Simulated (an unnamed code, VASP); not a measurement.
## Zn16HSe15N (N-H pair in ZnSe): VASP beside the unnamed code

Aim: how closely do two programs agree when they are given the same cell, functional and k mesh? The cell is taken from a series of runs on this material, whose earlier steps may have relaxed, scaled, displaced or heated it; both programs get it as it stands.

Method: plane waves, with VASP 6.6.1 beside it; HSE06, in the unnamed code.

## Step 1: The structure

The cell holds 33 atoms: 16 Zn, 15 Se, 1 N and 1 H. Its edges and angles: a = 9.928 Å, b = 9.928 Å, c = 9.928 Å, α = 109.5°, β = 109.5°, γ = 109.5°. It derives from ZnSe (ZnSe (F-43m)). Nearest the centre at fractional (0.460, 0.710, 0.460): H33 at 0.32 Å, N32 at 0.78 Å, Zn16 at 2.30 Å, Zn9 at 2.30 Å, Zn12 at 2.31 Å, Zn7 at 2.79 Å, Se23 at 3.78 Å, Se22 at 3.78 Å.

## Step 2: unnamed code: single point, HSE06

The unnamed code runs on its default PAW (the set named soft_2) files.

A single point takes one fixed geometry, so differences don't come from the geometry; what else differs is listed under the comparison.

input.yaml reads:

```yaml
crystal:
  lattice:
    - [-5.73182924, 5.73182924, -5.73182924]
    - [5.73182924, 5.73182924, 5.73182924]
    - [5.73182924, -5.73182924, -5.73182924]
  atoms:
    - { symbol: Zn, position: [-0.002261049, -0.006055817, -0.002094007] }
    - { symbol: Zn, position: [-0.002264529, 0.247744806, 0.744097747] }
    - { symbol: Zn, position: [5.9709e-05, 0.50365467, 0.507579797] }
    - { symbol: Zn, position: [6.659e-05, 0.757420447, 0.253825476] }
    - { symbol: Zn, position: [0.244747989, -0.006451689, 0.743716194] }
    - { symbol: Zn, position: [0.253645403, 0.250089922, 0.507568212] }
    - { symbol: Zn, position: [0.179158607, 0.429177416, 0.179335507] }
    - { symbol: Zn, position: [0.253650177, 0.757414861, 0.00025466] }
    - { symbol: Zn, position: [0.515578611, -0.026577297, 0.515763354] }
    - { symbol: Zn, position: [0.507411733, 0.250084326, 0.253821738] }
    - { symbol: Zn, position: [0.507396876, 0.503662499, 0.000248635] }
    - { symbol: Zn, position: [0.515563858, 0.76557719, 0.723585772] }
    - { symbol: Zn, position: [0.743526211, -0.006464382, 0.244922989] }
    - { symbol: Zn, position: [0.743936513, 0.247746435, -0.002091067] }
    - { symbol: Zn, position: [0.743541977, 0.494768376, 0.743710465] }
    - { symbol: Zn, position: [0.723388793, 0.765603224, 0.515765259] }
    - { symbol: Se, position: [-0.000980337, 0.000922109, 0.751082812] }
    - { symbol: Se, position: [-0.002149162, 0.24786024, 0.495807686] }
    - { symbol: Se, position: [-0.005200338, 0.500445165, 0.250608851] }
    - { symbol: Se, position: [-0.002142511, 0.745654236, -0.001967267] }
    - { symbol: Se, position: [0.258871063, -0.002382795, 0.500731483] }
    - { symbol: Se, position: [0.250432944, 0.244809637, 0.250596567] }
    - { symbol: Se, position: [0.250422689, 0.500434217, -0.005032854] }
    - { symbol: Se, position: [0.258863356, 0.750559393, 0.74777636] }
    - { symbol: Se, position: [0.500542742, -0.002398009, 0.259043145] }
    - { symbol: Se, position: [0.495646457, 0.247872779, -0.001968865] }
    - { symbol: Se, position: [0.50054985, 0.508877234, 0.747766488] }
    - { symbol: "N", position: [0.538371538, 0.788404689, 0.538578942] }
    - { symbol: Se, position: [0.750901499, 0.000910232, -0.000818866] }
    - { symbol: Se, position: [0.750908864, 0.249028667, 0.751080527] }
    - { symbol: Se, position: [0.747584606, 0.508884082, 0.500713509] }
    - { symbol: Se, position: [0.747585109, 0.750548709, 0.259045827] }
    - { symbol: H, position: [0.428197243, 0.678239265, 0.428411166] }
basis:
  ecutwfc: 420
  xc_grid: 2
hamiltonian:
  xc: hse06
kpoints:
  mp_grid: { grid: [1, 1, 1] }
scf:
  occupations: { method: fermi_dirac, width: 0.01 }
  max_iter: 120
output:
  forces: true
checkpoint:
  read: "../relax.run"
```

Run with:

```sh
$ dft run input.yaml --threads 4 --pin off --max-ram 7536MiB --backend cpu --events-out ev --progress --plain --runs-dir out
```

Numbers of over 12 decimals in the logs are rounded to 6 here.

Log:

```text
Warning: at least one further symmetry operation maps every atom of the structure, as the run holds it, onto an atom to within 2.69e-5 (fractional), and is not used: no operation is sought that the atoms, as the run holds them, miss by more than 2.00e-5, twice crystal.symmetry.tolerance (1.0e-5). The run uses 1 unitary operations. The run imposes no operation that its atoms and lattice do not hold. Figures that only  [...]
Warning: checkpoint.read: the run can stay near the saved state's solution: 2 site(s) moved relative to the saved geometry (max |Δs| = 7.163e-3 fractional); the SCF starts from the saved state under `checkpoint.density_extrapolation: transplant`, in force with no word given; its orbitals are not used off its sites. A run without `checkpoint.read` takes nothing of the state. A lower free energy from it at the same positions (and U, V and field ramp, if any) shows a solution that this start missed, and an equal or higher one rules none out (checkpoint.read, Limitations, in the input reference)
exact exchange: scf.exx.singularity resolves to wigner_seitz, which cuts the screened interaction at the faces of the exchange supercell's Wigner-Seitz cell, so that each pair interacts once, at the shortest of its separations (the periodic images that this leaves out come, for a point-like exchange hole, to about 0.012 eV on a filled level). The cut falls within the interaction's reach, and what an exchange supercel [...]
Engine: dft, aarch64-unknown-linux-gnu
Pseudopotentials: kind: paw
Pseudopotential: Zn, paw, valence charge 12, recommended cutoff 420 eV (normal), Zn.paw
Pseudopotential: Se, paw, valence charge 16, recommended cutoff 420 eV (normal), Se.paw
Pseudopotential: N, paw, valence charge 5, recommended cutoff 420 eV (normal), N.paw
Pseudopotential: H, paw, valence charge 1, recommended cutoff 420 eV (normal), H.paw
Functional definition: HSE06
  parameter a = 0.25
  parameter omega = 0.11/bohr
  exchange = pbe_x - a*pbe_x_sr(omega) + a*exact_x_sr(omega)
  correlation = pbe_c
Crystal: 33 atoms, lattice volume = 753.251 Å³
Basis set: ecut = 420 eV, 14771 PW (Γ), exchange–correlation on 144×144×144 points (8 copies of the dense FFT grid, shifted against one another)
Bands: 263, of which v1, the nominal top of the filled ones, is band 219 counted from 1 (218 counted from 0)
Symmetry: 1 space group operations
Space group: P1 (ITA 1), of the structure as read, at distance tolerance 9.1e-5 Å
k-points: 1
Non-local potential: Zn, projectors of the file, l = 0: 2, l = 1: 2, l = 2: 3, l = 3: 1
Non-local potential: Se, projectors of the file, l = 0: 2, l = 1: 2, l = 2: 3, l = 3: 1
Non-local potential: N, projectors of the file, l = 0: 2, l = 1: 2, l = 2: 1
Non-local potential: H, projectors of the file, l = 0: 2, l = 1: 1
PAW form: soft (Blöchl's): semilocal exchange-correlation on the pseudo side does not see the compensation charge
PAW frozen core: Zn, regenerated for the run's functional, and the local potential with it (the file was generated under x = pbe(κ = 0.804, μ = 0.219515), c = pbe(β = 0.066725))
PAW frozen core: Se, regenerated for the run's functional, and the local potential with it (the file was generated under x = pbe(κ = 0.804, μ = 0.219515), c = pbe(β = 0.066725))
PAW frozen core: N, regenerated for the run's functional, and the local potential with it (the file was generated under x = pbe(κ = 0.804, μ = 0.219515), c = pbe(β = 0.066725))
[...]
SCF iter   7: F=-135584.623852 eV  HF=-135584.623881 eV  |F-HF|=2.85e-5  |Δ(HF+E_count)|=   4.96e-5  Δρ=3.71e-5  dr2=4.35e-5  ethr=3.40e-8  ⟨swp⟩=3.0  Hψ=594  notcnv=0
SCF 2 stopped early in 7 iterations: F = -135584.623852 eV  dr2 = 4.35e-5
  Residual-converged pass: ⟨swp⟩=4.0  Hψ=829  notcnv=0  max |occ|·‖R‖ = 4.5e-6 eV (tolerance 6.7e-6 eV)  dr2=4.40e-5  dr2_onsite=2.53e-6  max |Δocc| = 0.0e0
  greatest PAW one-centre occupation: 1.000 electrons in one spin orbital (limit 2), on the Se atom at site 21 (counted from 0), in its partial waves of l = 2
hybrid outer 1: dexx = +1.994e-1 eV, tail = 8.36e-4 eV
Exchange kernel: α = 0.2500, screened, ω = 0.2079 Å⁻¹, Wigner–Seitz truncation, v(0) = 869.9606 eV·Å³, q-mesh 1×1×1, nearest image of the exchange supercell L = 9.93 Å, pair-density grid 40×40×40, without the augmentation charges, whose exchange is taken in its separable form (sized by the pseudopotential files, 60×60×60 at the most)
Frozen-core exchange: fock
SCF iter   1: F=—  HF=-135584.618888 eV  |F-HF|=—  |Δ(HF+E_count)|=         —  Δρ=8.76e-5  dr2=5.08e-5  ethr=9.54e-7  ⟨swp⟩=9.0  Hψ=626  notcnv=0
preconditioner: auto → none  [insulator: Δε(μ)=2.186 eV  Ē_g=13.014 eV  σ=0.010 eV  W_gap=1.00  n_scr=200 (ndim 8)  ℏωp=23.0 eV  f_vac=0.135  D(μ)=0.00/eV (n_scr^D=0)]
SCF iter   2: F=—  HF=-135584.618901 eV  |F-HF|=—  |Δ(HF+E_count)|=   1.34e-5  Δρ=4.20e-5  dr2=1.07e-5  ethr=8.49e-9  ⟨swp⟩=4.0  Hψ=838  notcnv=0
SCF iter   3: F=—  HF=-135584.618915 eV  |F-HF|=—  |Δ(HF+E_count)|=   1.42e-5  Δρ=3.48e-5  dr2=6.16e-6  ethr=1.79e-9  ⟨swp⟩=6.0  Hψ=699  notcnv=0
SCF iter   4: F=—  HF=-135584.618913 eV  |F-HF|=—  |Δ(HF+E_count)|=   2.00e-6  Δρ=1.06e-5  dr2=4.24e-7  ethr=1.29e-9  ⟨swp⟩=3.0  Hψ=611  notcnv=0
SCF iter   5: F=—  HF=-135584.618914 eV  |F-HF|=—  |Δ(HF+E_count)|=   5.22e-7  Δρ=6.06e-6  dr2=2.76e-7  ethr=8.69e-11  ⟨swp⟩=7.0  Hψ=930  notcnv=0
SCF iter   6: F=—  HF=-135584.618914 eV  |F-HF|=—  |Δ(HF+E_count)|=   8.72e-8  Δρ=2.25e-6  dr2=9.75e-8  ethr=6.16e-11  ⟨swp⟩=4.0  Hψ=629  notcnv=0
SCF iter   7: F=-135584.618914 eV  HF=-135584.618914 eV  |F-HF|=5.82e-10  |Δ(HF+E_count)|=   3.20e-8  Δρ=4.74e-7  dr2=3.35e-9  ethr=2.08e-11  ⟨swp⟩=4.0  Hψ=542  notcnv=0
SCF 3 converged in 7 iterations: F = -135584.618914 eV  dr2 = 3.35e-9
  Residual-converged pass: ⟨swp⟩=3.0  Hψ=676  notcnv=0  max |occ|·‖R‖ = 8.6e-7 eV (tolerance 1.8e-6 eV)  dr2=3.44e-9  dr2_onsite=3.48e-10  max |Δocc| = 0.0e0
hybrid outer 2: dexx = +1.730e-5 eV, tail = 3.34e-7 eV, Δε = 8.20e-3 eV (about 2.35e-4 eV left of the loop's levels), ΔF = 7.43e-3 eV/Å (tail 2.33e-3)
Exchange kernel: α = 0.2500, screened, ω = 0.2079 Å⁻¹, Wigner–Seitz truncation, v(0) = 869.9606 eV·Å³, q-mesh 1×1×1, nearest image of the exchange supercell L = 9.93 Å, pair-density grid 40×40×40, without the augmentation charges, whose exchange is taken in its separable form (sized by the pseudopotential files, 60×60×60 at the most)
Frozen-core exchange: fock
SCF iter   1: F=—  HF=-135584.618912 eV  |F-HF|=—  |Δ(HF+E_count)|=         —  Δρ=1.65e-6  dr2=1.46e-8  ethr=3.81e-10  ⟨swp⟩=17.0  Hψ=792  notcnv=0
preconditioner: auto → none  [insulator: Δε(μ)=2.187 eV  Ē_g=13.015 eV  σ=0.010 eV  W_gap=1.00  n_scr=200 (ndim 8)  ℏωp=23.0 eV  f_vac=0.135  D(μ)=0.00/eV (n_scr^D=0)]
SCF iter   2: F=-135584.618912 eV  HF=-135584.618912 eV  |F-HF|=9.31e-10  |Δ(HF+E_count)|=  9.31e-10  Δρ=4.39e-7  dr2=1.78e-9  ethr=7.71e-12 (applied; sched 3.16e-12)  ⟨swp⟩=4.0  Hψ=772  notcnv=0
SCF 4 converged in 2 iterations: F = -135584.618912 eV  dr2 = 1.78e-9
  Residual-converged pass: ⟨swp⟩=2.0  Hψ=388  notcnv=0  max |occ|·‖R‖ = 2.6e-6 eV (tolerance 2.8e-6 eV)  dr2=1.80e-9  dr2_onsite=3.54e-10  max |Δocc| = 0.0e0
hybrid outer 3: dexx = +3.800e-9 eV, tail = 4.31e-9 eV, Δε = 7.14e-5 eV (about 1.50e-5 eV left of the loop's levels), ΔF = 1.81e-4 eV/Å (tail 1.78e-4)
hybrid SCF converged: 3 outer / 16 inner (+6 warm-up), last move |dexx| = 3.80e-9 eV, tail = 4.31e-9 eV
Stability not checked: this state was not tested for a lower state beside it, because the functional holds exact exchange (a hybrid, or Hartree-Fock), whose exchange loop this test does not read (fock_operator; see scf.lower_state_search)
Free energy (F): -135584.618912 eV
Frozen-core exchange: fock
Harris-Foulkes:  -135584.618912 eV  (|F-HF|=9.31e-10)
Internal energy: -135584.618912 eV  (E = F + TS)
E sigma→0 (E₀):  -135584.618912 eV
Fermi energy:    6.515985 eV
--- Per-component energies (eV) ---
  E_band       = -7088.419690
  E_kinetic    = 3995.718970
  E_local      = -69700.550902  (includes V_loc(G=0)·N_el)
  E_nonlocal   = 1008.773279
  E_hartree    = 32210.797516
  E_xc         = -3040.352281
  E_vxc        = -1900.747221  (∫ρ·V_xc dr)
  E_exx        = -1708.263042  (= α·E_x^exact, valence–valence)
  E_paw        = -57179.664782  (= ΣΔE_a)
  E_vpaw       = -1496.661794  (= ΣTr[D̂ρ^β])
  E_aug_tail   = -0.015490  (compensation charges beyond the density's cutoff)
  E_ewald      = -41165.226011
  E_core_change = -5.836175  (= ΣΔE_core)
  E_smearing   = -0.000000  (= −TS)
  E_closure    = 0.000007  (closes the sum)
  Σ components = -135584.618912   (vs F -135584.618912, Δ=2.91e-11)
--- Forces (eV/Å), atoms counted from 1 ---
  atom   1  Zn     0.00208114     0.00158237    -0.00824385
  atom   2  Zn     0.00198993     0.00809088    -0.00181978
  atom   3  Zn    -0.00151828     0.00177149     0.00003459
  atom   4  Zn    -0.00150445     0.00004280    -0.00180981
  atom   5  Zn    -0.00760995     0.00314000    -0.00292157
  atom   6  Zn    -0.00028569     0.00138489     0.00126814
  atom   7  Zn     0.00738475     0.00733553    -0.00781562
  atom   8  Zn    -0.00027257    -0.00159863    -0.00125396
  atom   9  Zn    -0.00743463    -0.00782191     0.03291406
  atom  10  Zn     0.00137387    -0.00028872     0.00176515
  atom  11  Zn     0.00107324    -0.00148604     0.00014485
  atom  12  Zn    -0.00741686    -0.03258850     0.00760580
  atom  13  Zn     0.00246751    -0.00707557    -0.00259758
  atom  14  Zn     0.00833122     0.00172299    -0.00186901
  atom  15  Zn     0.00259963     0.00271344     0.00742595
  atom  16  Zn    -0.03291915    -0.00766520     0.00752641
  atom  17  Se     0.00676689    -0.00885400     0.00893032
  atom  18  Se    -0.00148431    -0.00003235     0.00188220
  atom  19  Se     0.00070837    -0.01138927     0.01137288
  atom  20  Se    -0.00150518    -0.00175075     0.00017981
  atom  21  Se     0.00157699    -0.00128390     0.00069930
  atom  22  Se    -0.01106764    -0.01138591    -0.00053170
  atom  23  Se    -0.01119206     0.00092088     0.01143669
  atom  24  Se     0.00165889    -0.00061815     0.00120412
  atom  25  Se    -0.00076079     0.00201517     0.00007922
  atom  26  Se    -0.00034356    -0.00183555     0.00159577
  atom  27  Se    -0.00068539    -0.00058343    -0.00182107
  atom  28  N     -1.38511805    -1.38409485     1.38468672
  atom  29  Se    -0.00792793     0.00676382     0.00787497
  atom  30  Se    -0.00840186    -0.00811201    -0.00682984
  atom  31  Se    -0.00006310    -0.00104339    -0.00239203
  atom  32  Se     0.00008302     0.00217048     0.00110969
  atom  33  H      1.44937826     1.44981714    -1.44979390
  max |Σ_I F_I| component: 3.78e-5 eV/Å
--- Band table (eV) ---
  k-point 0: bands = [... 215 lower, 4.7829, 5.3704, 5.4189, 5.4189, 7.6061]
  guard bands above this table: 43 of the run's 263 bands. The solve was not asked for them (output.publish_guard_bands: true or output.eigenvalues: true publishes all)
```

It took 1.8 min on 4 threads of Arm Neoverse V1, shared host; peak memory 1.7 GiB.

(Continued in part 2 of 2.)

[Lines on the potential files, build, host, timing and source positions are cut from VASP's logs without a mark.]

[Logs are printed without paths, hosts, clocks, repeated set-up lines and the standing remarks that a program may print on its own settings, such as how far it seeks lower states.]

[Hosts, paths, dates, database ids (printed as entryN), source tags and the programs' standing remarks are cut or masked in the printed files.]

[VASP runs that did not converge can be left out without a line of their own.]
